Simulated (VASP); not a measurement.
# Sc4Ga12O (a cell with a defect) in VASP: single point with PBEsol

Aim: the single point of Sc4Ga12O (a cell with a defect) with PBEsol.

Everything below comes from runs of VASP 6.6.1. Logs are shortened: lines on timing, memory, paths and dates and some standing lists are left out, and cuts for length are marked.

## (1) The cell of the first run

The cell holds a defect, 17 atoms: a = 8.190 Å, b = 8.190 Å, c = 4.095 Å, α = 90.00°, β = 90.00°, γ = 90.00°.

## (2) Single point, PBEsol

Input file INCAR:

```
SYSTEM = Sc4Ga12O
PREC = Accurate
ENCUT = 520
EDIFF = 1E-6
ISMEAR = -1
SIGMA = 0.1
LREAL = .FALSE.
LASPH = .TRUE.
NELM = 120
ALGO = Normal
ISIF = 2
LWAVE = .FALSE.
LCHARG = .FALSE.
GGA = PS
NBANDS = 117
GGA_COMPAT = .FALSE.
```

Input file KPOINTS:

```
regular mesh
0
G
  2 2 3
  0 0 0
```

Input file POSCAR:

```
Sc4Ga12O
1.0
    8.1900000000      0.0000000000      0.0000000000
    0.0000000000      8.1900000000      0.0000000000
    0.0000000000      0.0000000000      4.0950000000
Sc Ga O
4 12 1
Direct
    0.0000000000      0.0000000000      0.0000000000
    0.0000000000      0.5000000000      0.0000000000
    0.5000000000      0.0000000000      0.0000000000
    0.5000000000      0.5000000000      0.0000000000
    0.0000000000      0.2500000000      0.5000000000
    0.2500000000      0.0000000000      0.5000000000
    0.2500000000      0.2500000000      0.0000000000
    0.0000000000      0.7500000000      0.5000000000
    0.2500000000      0.5000000000      0.5000000000
    0.2500000000      0.7500000000      0.0000000000
    0.5000000000      0.2500000000      0.5000000000
    0.7500000000      0.0000000000      0.5000000000
    0.7500000000      0.2500000000      0.0000000000
    0.5000000000      0.7500000000      0.5000000000
    0.7500000000      0.5000000000      0.5000000000
    0.7500000000      0.7500000000      0.0000000000
    0.0000000000      0.0000000000      0.5000000000
```

Potentials or basis: VASP PAW PBE potentials, release 64 (Sc_sv, Ga_d, O).

Command:

```sh
$ cat potpaw_PBE.64/Sc_sv/POTCAR potpaw_PBE.64/Ga_d/POTCAR potpaw_PBE.64/O/POTCAR > POTCAR
$ mpirun -np 1 vasp_std > vasp.out
```

OUTCAR:

```text
SYSTEM = Sc4Ga12O
   PREC = Accurate
   ENCUT = 520
   EDIFF = 1E-6
   ISMEAR = -1
   LREAL = .FALSE.
   LASPH = .TRUE.
   NELM = 120
   ISIF = 2
   GGA = PS

 ion  position               nearest neighbor table
   1  0.000  0.000  0.000-  17 2.05  17 2.05   7 2.90   8 2.90  10 2.90  12 2.90  13 2.90  16 2.90
                             5 2.90   5 2.90   6 2.90   8 2.90  12 2.90   6 2.90
   2  0.000  0.500  0.000-   5 2.90   7 2.90   8 2.90   9 2.90  10 2.90  13 2.90  15 2.90  16 2.90
                             5 2.90   8 2.90   9 2.90  15 2.90
   3  0.500  0.000  0.000-   6 2.90   7 2.90  10 2.90  11 2.90  12 2.90  13 2.90  14 2.90  16 2.90
                             6 2.90  11 2.90  12 2.90  14 2.90
   4  0.500  0.500  0.000-   7 2.90   9 2.90  10 2.90  11 2.90  13 2.90  14 2.90  15 2.90  16 2.90
                             9 2.90  11 2.90  14 2.90  15 2.90
   5  0.000  0.250  0.500-  17 2.05   2 2.90   6 2.90   7 2.90   9 2.90  12 2.90  13 2.90  15 2.90
                             1 2.90   1 2.90   2 2.90   7 2.90  13 2.90
   6  0.250  0.000  0.500-  17 2.05   3 2.90   5 2.90   7 2.90   8 2.90  10 2.90  11 2.90  14 2.90
                             1 2.90   1 2.90   3 2.90   7 2.90  10 2.90
   7  0.250  0.250  0.000-   1 2.90   2 2.90   3 2.90   4 2.90   5 2.90   6 2.90   9 2.90  11 2.90
                             5 2.90   6 2.90   9 2.90  11 2.90
   8  0.000  0.750  0.500-  17 2.05   2 2.90   6 2.90   9 2.90  10 2.90  12 2.90  15 2.90  16 2.90
                             1 2.90   1 2.90   2 2.90  10 2.90  16 2.90
   9  0.250  0.500  0.500-   2 2.90   4 2.90   5 2.90   7 2.90   8 2.90  10 2.90  11 2.90  14 2.90
                             2 2.90   4 2.90   7 2.90  10 2.90
  10  0.250  0.750  0.000-   1 2.90   2 2.90   3 2.90   4 2.90   6 2.90   8 2.90   9 2.90  14 2.90
                             6 2.90   8 2.90   9 2.90  14 2.90
  11  0.500  0.250  0.500-   3 2.90   4 2.90   6 2.90   7 2.90   9 2.90  12 2.90  13 2.90  15 2.90
                             3 2.90   4 2.90   7 2.90  13 2.90
  12  0.750  0.000  0.500-  17 2.05   3 2.90   5 2.90   8 2.90  11 2.90  13 2.90  14 2.90  16 2.90
                             1 2.90   1 2.90   3 2.90  13 2.90  16 2.90
  13  0.750  0.250  0.000-   1 2.90   2 2.90   3 2.90   4 2.90   5 2.90  11 2.90  12 2.90  15 2.90
                             5 2.90  11 2.90  12 2.90  15 2.90
  14  0.500  0.750  0.500-   3 2.90   4 2.90   6 2.90   9 2.90  10 2.90  12 2.90  15 2.90  16 2.90
                             3 2.90   4 2.90  10 2.90  16 2.90
  15  0.750  0.500  0.500-   2 2.90   4 2.90   5 2.90   8 2.90  11 2.90  13 2.90  14 2.90  16 2.90
                             2 2.90   4 2.90  13 2.90  16 2.90
  16  0.750  0.750  0.000-   1 2.90   2 2.90   3 2.90   4 2.90   8 2.90  12 2.90  14 2.90  15 2.90
                             8 2.90  12 2.90  14 2.90  15 2.90
  17  0.000  0.000  0.500-   1 2.05   5 2.05   6 2.05   8 2.05  12 2.05   1 2.05

  LATTYP: Found a simple tetragonal cell.
 ALAT       =     8.1900000000
 C/A-ratio  =     0.5000000000

  Lattice vectors:

 A1 = (   8.1900000000,   0.0000000000,   0.0000000000)
 A2 = (   0.0000000000,   8.1900000000,   0.0000000000)
 A3 = (   0.0000000000,   0.0000000000,   4.0950000000)

Analysis of symmetry for initial positions (statically):
=====================================================================
 Subroutine PRICEL returns:
 Original cell was already a primitive cell.

 Routine SETGRP: Setting up the symmetry group for a
 simple tetragonal supercell.

 Subroutine GETGRP returns: Found 16 space group operations
 (whereof 16 operations were pure point group operations)
 out of a pool of 16 trial point group operations.

The static configuration has the point symmetry D_4h.

Analysis of symmetry for dynamics (positions and initial velocities):
=====================================================================
 Subroutine PRICEL returns:
 Original cell was already a primitive cell.

 Routine SETGRP: Setting up the symmetry group for a
 simple tetragonal supercell.

 Subroutine GETGRP returns: Found 16 space group operations
 (whereof 16 operations were pure point group operations)
 out of a pool of 16 trial point group operations.

The dynamic configuration has the point symmetry D_4h.

 Subroutine INISYM returns: Found 16 space group operations
 (whereof 16 operations are pure point group operations),
 and found     1 'primitive' translations

----------------------------------------------------------------------------------------

                                     Primitive cell

  volume of cell :     274.6766

  direct lattice vectors                    reciprocal lattice vectors
     8.190000000  0.000000000  0.000000000     0.122100122  0.000000000  0.000000000
     0.000000000  8.190000000  0.000000000     0.000000000  0.122100122  0.000000000
     0.000000000  0.000000000  4.095000000     0.000000000  0.000000000  0.244200244
[... 55 lines left out ...]
     0.000000000  0.061050061  0.000000000     0.000000000  0.500000000  0.000000000
     0.000000000  0.000000000  0.081400081     0.000000000  0.000000000  0.333333333

  Length of vectors
     0.061050061  0.061050061  0.081400081

  Shift w.r.t. Gamma in fractional coordinates (k-lattice)
     0.000000000  0.000000000  0.000000000

 Subroutine IBZKPT returns following result:
 ===========================================

 Found      6 irreducible k-points:

 Following reciprocal coordinates:
            Coordinates               Weight
  0.000000  0.000000  0.000000      1.000000
  0.500000  0.000000  0.000000      2.000000
  0.500000  0.500000  0.000000      1.000000
  0.000000  0.000000  0.333333      2.000000
  0.500000  0.000000  0.333333      4.000000
  0.500000  0.500000  0.333333      2.000000
   k-points           NKPTS =      6   k-points in BZ     NKDIM =      6   number of bands    NBANDS=    117
   number of dos      NEDOS =    301   number of ions     NIONS =     17
   total plane-waves  NPLWV = 122880
   dimension x,y,z NGX =    64 NGY =   64 NGZ =   30
   dimension x,y,z NGXF=   128 NGYF=  128 NGZF=   60
   ions per type =               4  12   1
   NGX,Y,Z   is equivalent  to a cutoff of  12.99, 12.99, 12.18 a.u.
   NGXF,Y,Z  is equivalent  to a cutoff of  25.98, 25.98, 24.36 a.u.
 SYSTEM =  Sc4Ga12O
   PREC   = accura    normal or accurate (medium, high low for compatibility)
   ISTART =      0    job   : 0-new  1-cont  2-samecut
   ICHARG =      2    charge: 1-file 2-atom 10-const
   ISPIN  =      1    spin polarized calculation?
   LNONCOLLINEAR =      F non collinear calculations
   LSORBIT =      F    spin-orbit coupling
   LASPH  =      T    aspherical Exc in radial PAW
   ENCUT  =  520.0 eV  38.22 Ry    6.18 a.u.  15.23 15.23  7.61*2*pi/ulx,y,z
   NELM   =    120;   NELMIN=  2; NELMDL= -5     # of ELM steps
   EDIFF  = 0.1E-05   stopping-criterion for ELM
   LREAL  =      F    real-space projection
   EDIFFG = 0.1E-04   stopping-criterion for IOM
   NSW    =      0    number of steps for IOM
   IBRION =     -1    ionic relax: 0-MD 1-quasi-New 2-CG
   NFREE  =      0    steps in history (QN), initial steepest desc. (CG)
   ISIF   =      2    stress and relaxation
   ISYM   =      2    0-nonsym 1-usesym 2-fastsym
   POTIM  = 0.5000    time-step for ionic-motion
   TEBEG  =    0.0;   TEEND  =   0.0 temperature during run
   PSTRESS=    0.0 pullay stress
   NELECT =     206.0000    total number of electrons
   NUPDOWN=      -1.0000    fix difference up-down
   EMIN   =  10.00;   EMAX   =-10.00  energy-range for DOS
   EFERMI =   0.00;   METHOD = LEGACY
   ISMEAR =    -1;   SIGMA  =   0.10  broadening in eV -4-tet -1-fermi 0-gaus
   EFERMI_NEDOS =   21; number of points for ismear=-14 and -15
   IALGO  =     38    algorithm
   IMIX   =      4    mixing-type and parameters
     AMIX     =   0.40;   BMIX     =  1.00
     AMIX_MAG =   1.60;   BMIX_MAG =  1.00
  volume/ion in A,a.u.               =      16.16       109.04
  Fermi-wavevector in a.u.,A,eV,Ry     =   1.487385  2.810750 30.100353  2.212313
  Thomas-Fermi vector in A             =   2.600552
   LORBIT       =      0    0 simple, 1 ext, 2 COOP (PROOUT), +10 PAW based schemes
   GGA     = PS    functional components
   LHFCALC =     F    Hartree Fock is set to
   AEXX    =    0.0000 exact exchange contribution
   IVDW    =     0    specifies the selected vdW correction
   LEPSILON=     F    determine dielectric tensor
   LRPA    =     F    only Hartree local field effects (RPA)
 non-spin polarized calculation
  energy-cutoff  :      520.00
  volume of cell :      274.68
 maximum number of plane-waves:      7412
 NGX is ok and might be reduce to    64
   NGX = 31   NGY = 31   NGZ = 15

 number of electron     206.0000216 magnetization

 Free energy of the ion-electron system (eV)
  ---------------------------------------------------
  ext. energy  EPLUGINS =         0.00000000
  ---------------------------------------------------
  free energy    TOTEN  =       -81.52723012 eV

  energy without entropy =      -81.26219363  energy(sigma->0) =      -81.39471187

 E-fermi :   6.5348     XC(G=0): -11.7609

 val. band max:        6.5191223997   @ k =   0.5000   0.0000   0.3333
 cond. band min:       6.6115035946   @ k =   0.5000   0.0000   0.0000
 fundamental gap:      0.0923811948
 Fermi energy:         6.5348101799

 k-point     1 :       0.0000    0.0000    0.0000
  band No.  band energies     occupation
      1     -42.7654      2.00000
      2     -42.6756      2.00000
      3     -42.6756      2.00000
      4     -42.5532      2.00000
      5     -21.8011      2.00000
      6     -21.5468      2.00000
[... 697 lines left out ...]
    114       8.9603      0.00000
    115       8.9703      0.00000
 [bands above 115 left out]

------------------------ aborting loop because EDIFF is reached ----------------------------------------

  FORCE on cell =-STRESS in cart. coord.  units (eV):
  Direction    XX          YY          ZZ          XY          YZ          ZX
  --------------------------------------------------------------------------------------
  -------------------------------------------------------------------------------------
  Total        4.5549344      4.5549344      6.3919745      0.0000000      0.0000000     -0.0000000
  in kB       26.5687423     26.5687423     37.2841210      0.0000000      0.0000000     -0.0000000
  external PRESSURE =      30.1405352 kB  Pullay stress =       0.0000000 kB

 VOLUME and BASIS-vectors are now :
 -----------------------------------------------------------------------------
  energy-cutoff  :      520.00
  volume of cell :      274.68
      direct lattice vectors                 reciprocal lattice vectors
     8.190000000  0.000000000  0.000000000     0.122100122  0.000000000  0.000000000
     0.000000000  8.190000000  0.000000000     0.000000000  0.122100122  0.000000000
     0.000000000  0.000000000  4.095000000     0.000000000  0.000000000  0.244200244

 POSITION                                       TOTAL-FORCE (eV/Angst)
 -----------------------------------------------------------------------------------
      0.00000      0.00000      0.00000         0.000000      0.000000      0.000000
      0.00000      4.09500      0.00000         0.000000      0.000000      0.000000
      4.09500      0.00000      0.00000         0.000000      0.000000      0.000000
      4.09500      4.09500      0.00000         0.000000      0.000000      0.000000
      0.00000      2.04750      2.04750         0.000000      2.038890     -0.000000
      2.04750      0.00000      2.04750         2.038890     -0.000000      0.000000
[... 9 lines left out ...]
      6.14250      6.14250      0.00000         0.026368      0.026368      0.000000
      0.00000      0.00000      2.04750         0.000000      0.000000      0.000000
 -----------------------------------------------------------------------------------
    total drift:                                0.000000      0.000000      0.000000

  FREE ENERGIE OF THE ION-ELECTRON SYSTEM (eV)
  ---------------------------------------------------
  free  energy   TOTEN  =       -81.5272301189 eV

  energy  without entropy=      -81.2621936264  energy(sigma->0) =      -81.39471187
```

It took 5.7 min on 1 thread of AMD EPYC 7R43 (Zen 3), shared host; peak memory 0.39 GiB.

Results:

| Quantity | Value |
| --- | --- |
| Free energy | -81.5272 eV |
| Pressure | 3.0 GPa |
| Largest force | 2.039 eV/Å |
| Band gap on the k mesh | zero (bands 103 and 104 overlap by 0.35 eV) |

Forces in eV/Å, atoms in the order of the input:
```
Sc   0.000  0.000  0.000
Sc   0.000  0.000  0.000
Sc   0.000  0.000  0.000
Sc   0.000  0.000  0.000
Ga   0.000  2.039  0.000
Ga   2.039  0.000  0.000
Ga  -0.026 -0.026  0.000
Ga   0.000 -2.039  0.000
Ga   0.025  0.000  0.000
Ga  -0.026  0.026  0.000
Ga   0.000  0.025  0.000
Ga  -2.039  0.000  0.000
Ga   0.026 -0.026  0.000
Ga   0.000 -0.025  0.000
Ga  -0.025  0.000  0.000
Ga   0.026  0.026  0.000
O    0.000  0.000  0.000
```

Stress tensor (GPa, compression positive):
```
2.66 0.00 0.00
0.00 2.66 0.00
0.00 0.00 3.73
```

Caveat: the k points lie up to 0.51 Å⁻¹ apart; the PAW data sets were made with another functional, which shifts forces and pressure a little.

The gap in the log of VASP goes by the Fermi energy; the results here count the filled bands.